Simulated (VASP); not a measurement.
# TiRh (P4/mmm) in VASP: further runs

TiRh is run at these levels: PBEsol; tasks: electric field gradients.

Program: VASP 6.6.1. These are calculated values, not measurements. Logs are shortened: lines on timing, memory, paths and dates and some standing lists are left out, and cuts for length are marked.

## Step 1: The cell of the first run

The structure is tetragonal, space group P4/mmm (No. 123). The conventional cell has a = 2.958 Å, b = 2.958 Å, c = 3.350 Å, α = 90.00°, β = 90.00°, γ = 90.00°. Within 3.5 Å of Ti (site symmetry 4/mmm) lie 8 Rh at 2.68 Å and 6 Ti at 2.96 to 3.35 Å. Within 3.5 Å of Rh (site symmetry 4/mmm) lie 8 Ti at 2.68 Å and 6 Rh at 2.96 to 3.35 Å.

## Step 2: Electric field gradients, PBEsol (equal xx and yy strain of -1 %)

Input file INCAR:

```
  PREC = Accurate
  ENCUT = 400
  EDIFF = 1E-8
  ISMEAR = -1
  SIGMA = 0.05
  LREAL = F
  LASPH = T
  NELM = 120
  ALGO = Normal
  ISIF = 2
  LWAVE = F
  LCHARG = F
  GGA = PS
  LEFG = T
  NBANDS = 20
  GGA_COMPAT = F
```

Input file KPOINTS:

```
Automatic mesh
0
Gamma
  11 11 10
```

Input file POSCAR:

```
TiRh
1.0
    2.9581200000      0.0000000000      0.0000000000
    0.0000000000      2.9581200000      0.0000000000
    0.0000000000      0.0000000000      3.3500000000
Ti Rh
1 1
Direct
    0.5000000000      0.5000000000      0.5000000000
    0.0000000000      0.0000000000      0.0000000000
```

Potentials or basis: VASP PAW PBE potentials, release 64 (Ti_sv, Rh_pv).

Run with:

```sh
> cat potpaw_PBE.64/Ti_sv/POTCAR potpaw_PBE.64/Rh_pv/POTCAR > POTCAR
> mpirun -np 1 vasp_std > vasp.out
```

OUTCAR:

```text
PREC = Accurate
   ENCUT = 400
   EDIFF = 1E-8
   ISMEAR = -1
   LREAL = F
   LASPH = T
   NELM = 120
   ISIF = 2
   GGA = PS

 ion  position               nearest neighbor table
   1  0.500  0.500  0.500-   2 2.68   2 2.68   2 2.68   2 2.68   2 2.68   2 2.68   2 2.68   2 2.68

   2  0.000  0.000  0.000-   1 2.68   1 2.68   1 2.68   1 2.68   1 2.68   1 2.68   1 2.68   1 2.68

  LATTYP: Found a simple tetragonal cell.
 ALAT       =     2.9581200000
 C/A-ratio  =     1.1324760321

  Lattice vectors:

 A1 = (   2.9581200000,   0.0000000000,   0.0000000000)
 A2 = (   0.0000000000,   2.9581200000,   0.0000000000)
 A3 = (   0.0000000000,   0.0000000000,   3.3500000000)

Analysis of symmetry for initial positions (statically):
=====================================================================
 Subroutine PRICEL returns:
 Original cell was already a primitive cell.

 Routine SETGRP: Setting up the symmetry group for a
 simple tetragonal supercell.

 Subroutine GETGRP returns: Found 16 space group operations
 (whereof 16 operations were pure point group operations)
 out of a pool of 16 trial point group operations.

The static configuration has the point symmetry D_4h.

Analysis of symmetry for dynamics (positions and initial velocities):
=====================================================================
 Subroutine PRICEL returns:
 Original cell was already a primitive cell.

 Routine SETGRP: Setting up the symmetry group for a
 simple tetragonal supercell.

 Subroutine GETGRP returns: Found 16 space group operations
 (whereof 16 operations were pure point group operations)
 out of a pool of 16 trial point group operations.

The dynamic configuration has the point symmetry D_4h.

 Subroutine INISYM returns: Found 16 space group operations
 (whereof 16 operations are pure point group operations),
 and found     1 'primitive' translations

----------------------------------------------------------------------------------------

                                     Primitive cell

  volume of cell :      29.3141

  direct lattice vectors                    reciprocal lattice vectors
[... 121 lines left out ...]
 maximum number of plane-waves:       543
 NGX is ok and might be reduce to    20
   NGX =  9   NGY =  9   NGZ = 11

 number of electron      26.9999993 magnetization

 Free energy of the ion-electron system (eV)
  ---------------------------------------------------
  ext. energy  EPLUGINS =         0.00000000
  ---------------------------------------------------
  free energy    TOTEN  =       -17.96655694 eV

  energy without entropy =      -17.94855644  energy(sigma->0) =      -17.95755669

 E-fermi :  10.8541     XC(G=0): -13.1463

 val. band max:       10.8533102975   @ k =   0.2727   0.0000   0.1000
 cond. band min:      10.8600359577   @ k =   0.4545   0.3636   0.0000
 fundamental gap:      0.0067256602
 Fermi energy:        10.8541086404

 k-point     1 :       0.0000    0.0000    0.0000
  band No.  band energies     occupation
      1     -46.3458      2.00000
      2     -35.8845      2.00000
      3     -35.8454      2.00000
      4     -35.8454      2.00000
      5     -22.6425      2.00000
      6     -22.5255      2.00000
[... 541 lines left out ...]
     19      18.3109      0.00000
     20      19.2602      0.00000

 [... further k-points ...]

------------------------ aborting loop because EDIFF is reached ----------------------------------------

  FORCE on cell =-STRESS in cart. coord.  units (eV):
  Direction    XX          YY          ZZ          XY          YZ          ZX
  --------------------------------------------------------------------------------------
  -------------------------------------------------------------------------------------
  Total       -0.8528099     -0.8528099     -0.4853121      0.0000000      0.0000000     -0.0000000
  in kB      -46.6107882    -46.6107882    -26.5249931      0.0000000      0.0000000     -0.0000000
  external PRESSURE =     -39.9155232 kB  Pullay stress =       0.0000000 kB

 VOLUME and BASIS-vectors are now :
 -----------------------------------------------------------------------------
  energy-cutoff  :      400.00
  volume of cell :       29.31
      direct lattice vectors                 reciprocal lattice vectors
     2.958120000  0.000000000  0.000000000     0.338052547  0.000000000  0.000000000
     0.000000000  2.958120000  0.000000000     0.000000000  0.338052547  0.000000000
     0.000000000  0.000000000  3.350000000     0.000000000  0.000000000  0.298507463

 POSITION                                       TOTAL-FORCE (eV/Angst)
 -----------------------------------------------------------------------------------
      1.47906      1.47906      1.67500         0.000000      0.000000      0.000000
      0.00000      0.00000      0.00000         0.000000      0.000000      0.000000
 -----------------------------------------------------------------------------------
    total drift:                               -0.000000      0.000000      0.000000

  FREE ENERGIE OF THE ION-ELECTRON SYSTEM (eV)
  ---------------------------------------------------
  free  energy   TOTEN  =       -17.9665569369 eV

  energy  without entropy=      -17.9485564443  energy(sigma->0) =      -17.95755669

 Electric field gradients (V/A^2)
---------------------------------------------------------------------
 ion       V_xx      V_yy      V_zz      V_xy      V_xz      V_yz
---------------------------------------------------------------------
   1       2.433     2.433    -4.867     0.000     0.000     0.000
   2     -15.842   -15.842    31.684    -0.000    -0.000    -0.000
---------------------------------------------------------------------

 Electric field gradients after diagonalization (V/A^2)
 (convention: |V_zz| > |V_xx| > |V_yy|)
----------------------------------------------------------------------
 ion       V_xx      V_yy      V_zz     asymmetry (V_yy - V_xx)/ V_zz
----------------------------------------------------------------------
   1       2.433     2.433    -4.867       0.000
   2     -15.842   -15.842    31.684       0.000
----------------------------------------------------------------------

           NMR quadrupolar parameters

 Cq : quadrupolar parameter    Cq=e*Q*V_zz/h
 eta: asymmetry parameters     (V_yy - V_xx)/ V_zz
 Q  : nuclear electric quadrupole moment in mb (millibarn)
----------------------------------------------------------------------
 ion       Cq(MHz)       eta       Q (mb)
----------------------------------------------------------------------
   1      -0.012       0.000       1.000
   2       0.077       0.000       1.000
----------------------------------------------------------------------
```

OSZICAR:

```text
N       E                     dE             d eps       ncg     rms          rms(c)
DAV:   1     0.260383893332E+03    0.26038E+03   -0.13099E+04  5144   0.135E+03
DAV:   2    -0.317894413294E+01   -0.26356E+03   -0.25602E+03  5268   0.425E+02
DAV:   3    -0.197524534433E+02   -0.16574E+02   -0.16338E+02  8560   0.982E+01
DAV:   4    -0.202735103333E+02   -0.52106E+00   -0.51959E+00  6000   0.135E+01
DAV:   5    -0.202881879088E+02   -0.14678E-01   -0.14676E-01  6460   0.190E+00    0.129E+01
DAV:   6    -0.187758220634E+02    0.15124E+01   -0.10270E+01  5216   0.304E+01    0.957E+00
DAV:   7    -0.182643896256E+02    0.51143E+00   -0.10136E+01  5428   0.216E+01    0.422E+00
DAV:   8    -0.179640132903E+02    0.30038E+00   -0.11007E+00  5868   0.854E+00    0.128E+00
DAV:   9    -0.179687837507E+02   -0.47705E-02   -0.53261E-02  5904   0.171E+00    0.641E-01
DAV:  10    -0.179665161152E+02    0.22676E-02   -0.19284E-02  5728   0.116E+00    0.107E-01
DAV:  11    -0.179666964036E+02   -0.18029E-03   -0.59194E-04  6048   0.233E-01    0.900E-02
DAV:  12    -0.179665596774E+02    0.13673E-03   -0.40705E-04  5796   0.131E-01    0.213E-02
DAV:  13    -0.179665573760E+02    0.23014E-05   -0.10018E-05  5544   0.298E-02    0.624E-03
DAV:  14    -0.179665569649E+02    0.41108E-06   -0.46283E-07  5780   0.592E-03    0.361E-03
DAV:  15    -0.179665569505E+02    0.14425E-07   -0.46567E-07  5848   0.520E-03    0.902E-04
DAV:  16    -0.179665569353E+02    0.15202E-07   -0.22372E-08  5184   0.160E-03    0.336E-04
DAV:  17    -0.179665569369E+02   -0.16203E-08   -0.19050E-09  2856   0.363E-04
   1 F= -.17966557E+02 E0= -.17957557E+02  d E =-.180005E-01
```

stdout:

```text
POSCAR found type information on POSCAR TiRh
 POSCAR found :  2 types and       2 ions
 scaLAPACK will be used
 -----------------------------------------------------------------------------
|                                                                             |
|                                                                             |
|     You enforced a specific xc type in the INCAR file but a different       |
|     I HOPE YOU KNOW WHAT YOU ARE DOING!                                     |
|                                                                             |
 -----------------------------------------------------------------------------

 LDA part: xc-table for (Slater+PW92), standard interpolation
 POSCAR, INCAR and KPOINTS ok, starting setup
 FFT: planning ... GRIDC
 FFT: planning ... GRID_SOFT
 FFT: planning ... GRID
 WAVECAR not read
 entering main loop
ion   1

ion   2
```

It used 49 s of CPU time on 1 thread of Intel(R) Xeon(R) Processor (Emerald Rapids) (shared host).

Results:

| Property | Result |
| --- | --- |
| Free energy | -17.9666 eV |
| Pressure | -4.0 GPa |
| Band gap on the k mesh | zero (an odd number of electrons rules out a gap without spin polarisation) |
| Largest electric field gradient by atom | Ti -4.9; Rh +31.7 V/Å² |

Electric field gradients, principal values (V/Å²):
```
atom    least   middle  greatest (by size)
1 Ti    2.433    2.433              -4.867
2 Rh  -15.842  -15.842              31.684
```

Caveat: the cell differs from its parent crystal (equal xx and yy strain of -1 %); the cell stands under tension; without QUAD_EFG the Cq values of the log hold for a quadrupole moment of 1 mb, not for the nuclei; the PAW data sets were made with another functional, which shifts forces and pressure a little.

## Step 3: Electric field gradients, PBEsol (zz strain of +1 %)

Input file INCAR:

```
PREC = Accurate ; ENCUT = 400
EDIFF = 1E-8 ; ISMEAR = -1
SIGMA = 0.05 ; LREAL = False
LASPH = True ; NELM = 120
ALGO = Normal ; ISIF = 2
LWAVE = False ; LCHARG = False
GGA = PS ; LEFG = True
NBANDS = 20 ; GGA_COMPAT = False
```

Input file KPOINTS:

```
regular mesh
0
Gamma
  11 11 10
```

Input file POSCAR:

```
TiRh
1.0
    2.9880000000      0.0000000000      0.0000000000
    0.0000000000      2.9880000000      0.0000000000
    0.0000000000      0.0000000000      3.3835000000
Ti Rh
1 1
Direct
    0.5000000000      0.5000000000      0.5000000000
    0.0000000000      0.0000000000      0.0000000000
```

Potentials or basis: VASP PAW PBE potentials, release 64 (Ti_sv, Rh_pv).

Run with:

```sh
> cat potpaw_PBE.64/Ti_sv/POTCAR potpaw_PBE.64/Rh_pv/POTCAR > POTCAR
> mpirun -np 1 vasp_std > vasp.out
```

OUTCAR:

```text
PREC = Accurate
   ENCUT = 400
   EDIFF = 1E-8
   ISMEAR = -1
   LREAL = False
   LASPH = True
   NELM = 120
   ISIF = 2
   GGA = PS

 ion  position               nearest neighbor table
   1  0.500  0.500  0.500-   2 2.71   2 2.71   2 2.71   2 2.71   2 2.71   2 2.71   2 2.71   2 2.71

   2  0.000  0.000  0.000-   1 2.71   1 2.71   1 2.71   1 2.71   1 2.71   1 2.71   1 2.71   1 2.71

  LATTYP: Found a simple tetragonal cell.
 ALAT       =     2.9880000000
 C/A-ratio  =     1.1323627845

  Lattice vectors:

 A1 = (   2.9880000000,   0.0000000000,   0.0000000000)
 A2 = (   0.0000000000,   2.9880000000,   0.0000000000)
 A3 = (   0.0000000000,   0.0000000000,   3.3835000000)

Analysis of symmetry for initial positions (statically):
=====================================================================
 Subroutine PRICEL returns:
 Original cell was already a primitive cell.

[... 743 lines left out ...]
  volume of cell :       30.21
      direct lattice vectors                 reciprocal lattice vectors
     2.988000000  0.000000000  0.000000000     0.334672021  0.000000000  0.000000000
     0.000000000  2.988000000  0.000000000     0.000000000  0.334672021  0.000000000
     0.000000000  0.000000000  3.383500000     0.000000000  0.000000000  0.295551943

 POSITION                                       TOTAL-FORCE (eV/Angst)
 -----------------------------------------------------------------------------------
      1.49400      1.49400      1.69175         0.000000      0.000000      0.000000
      0.00000      0.00000      0.00000         0.000000      0.000000      0.000000
 -----------------------------------------------------------------------------------
    total drift:                               -0.000000      0.000000      0.000000

  FREE ENERGIE OF THE ION-ELECTRON SYSTEM (eV)
  ---------------------------------------------------
  free  energy   TOTEN  =       -17.9347244296 eV

  energy  without entropy=      -17.9158507533  energy(sigma->0) =      -17.92528759

 Electric field gradients (V/A^2)
---------------------------------------------------------------------
 ion       V_xx      V_yy      V_zz      V_xy      V_xz      V_yz
---------------------------------------------------------------------
   1       2.051     2.051    -4.102     0.000    -0.000    -0.000
   2     -13.895   -13.895    27.790     0.000    -0.000     0.000
---------------------------------------------------------------------

 Electric field gradients after diagonalization (V/A^2)
 (convention: |V_zz| > |V_xx| > |V_yy|)
----------------------------------------------------------------------
 ion       V_xx      V_yy      V_zz     asymmetry (V_yy - V_xx)/ V_zz
----------------------------------------------------------------------
   1       2.051     2.051    -4.102       0.000
   2     -13.895   -13.895    27.790       0.000
----------------------------------------------------------------------

           NMR quadrupolar parameters

 Cq : quadrupolar parameter    Cq=e*Q*V_zz/h
 eta: asymmetry parameters     (V_yy - V_xx)/ V_zz
 Q  : nuclear electric quadrupole moment in mb (millibarn)
----------------------------------------------------------------------
 ion       Cq(MHz)       eta       Q (mb)
----------------------------------------------------------------------
   1      -0.010       0.000       1.000
   2       0.067       0.000       1.000
----------------------------------------------------------------------
```

Wall time 28 s (1 thread of Intel Xeon 8481C, shared host); peak memory 0.17 GiB.

What came out:

| Item | Value |
| --- | --- |
| Free energy | -17.9347 eV |
| Pressure | -9.4 GPa |
| Band gap on the k mesh | zero (an odd number of electrons rules out a gap without spin polarisation) |
| Largest electric field gradient by atom | Ti -4.1; Rh +27.8 V/Å² |

Electric field gradients, principal values (V/Å²):
```tsv
atom	least	middle	greatest (by size)
1 Ti	2.051	2.051	-4.102
2 Rh	-13.895	-13.895	27.790
```

Caveat: the cell differs from its parent crystal (zz strain of +1 %); the cell stands under tension; without QUAD_EFG the Cq values of the log hold for a quadrupole moment of 1 mb, not for the nuclei; the PAW data sets were made with another functional, which shifts forces and pressure a little.

(Continued in part 2 of 2.)

The gap in the log of VASP goes by the Fermi energy; the results here count the filled bands.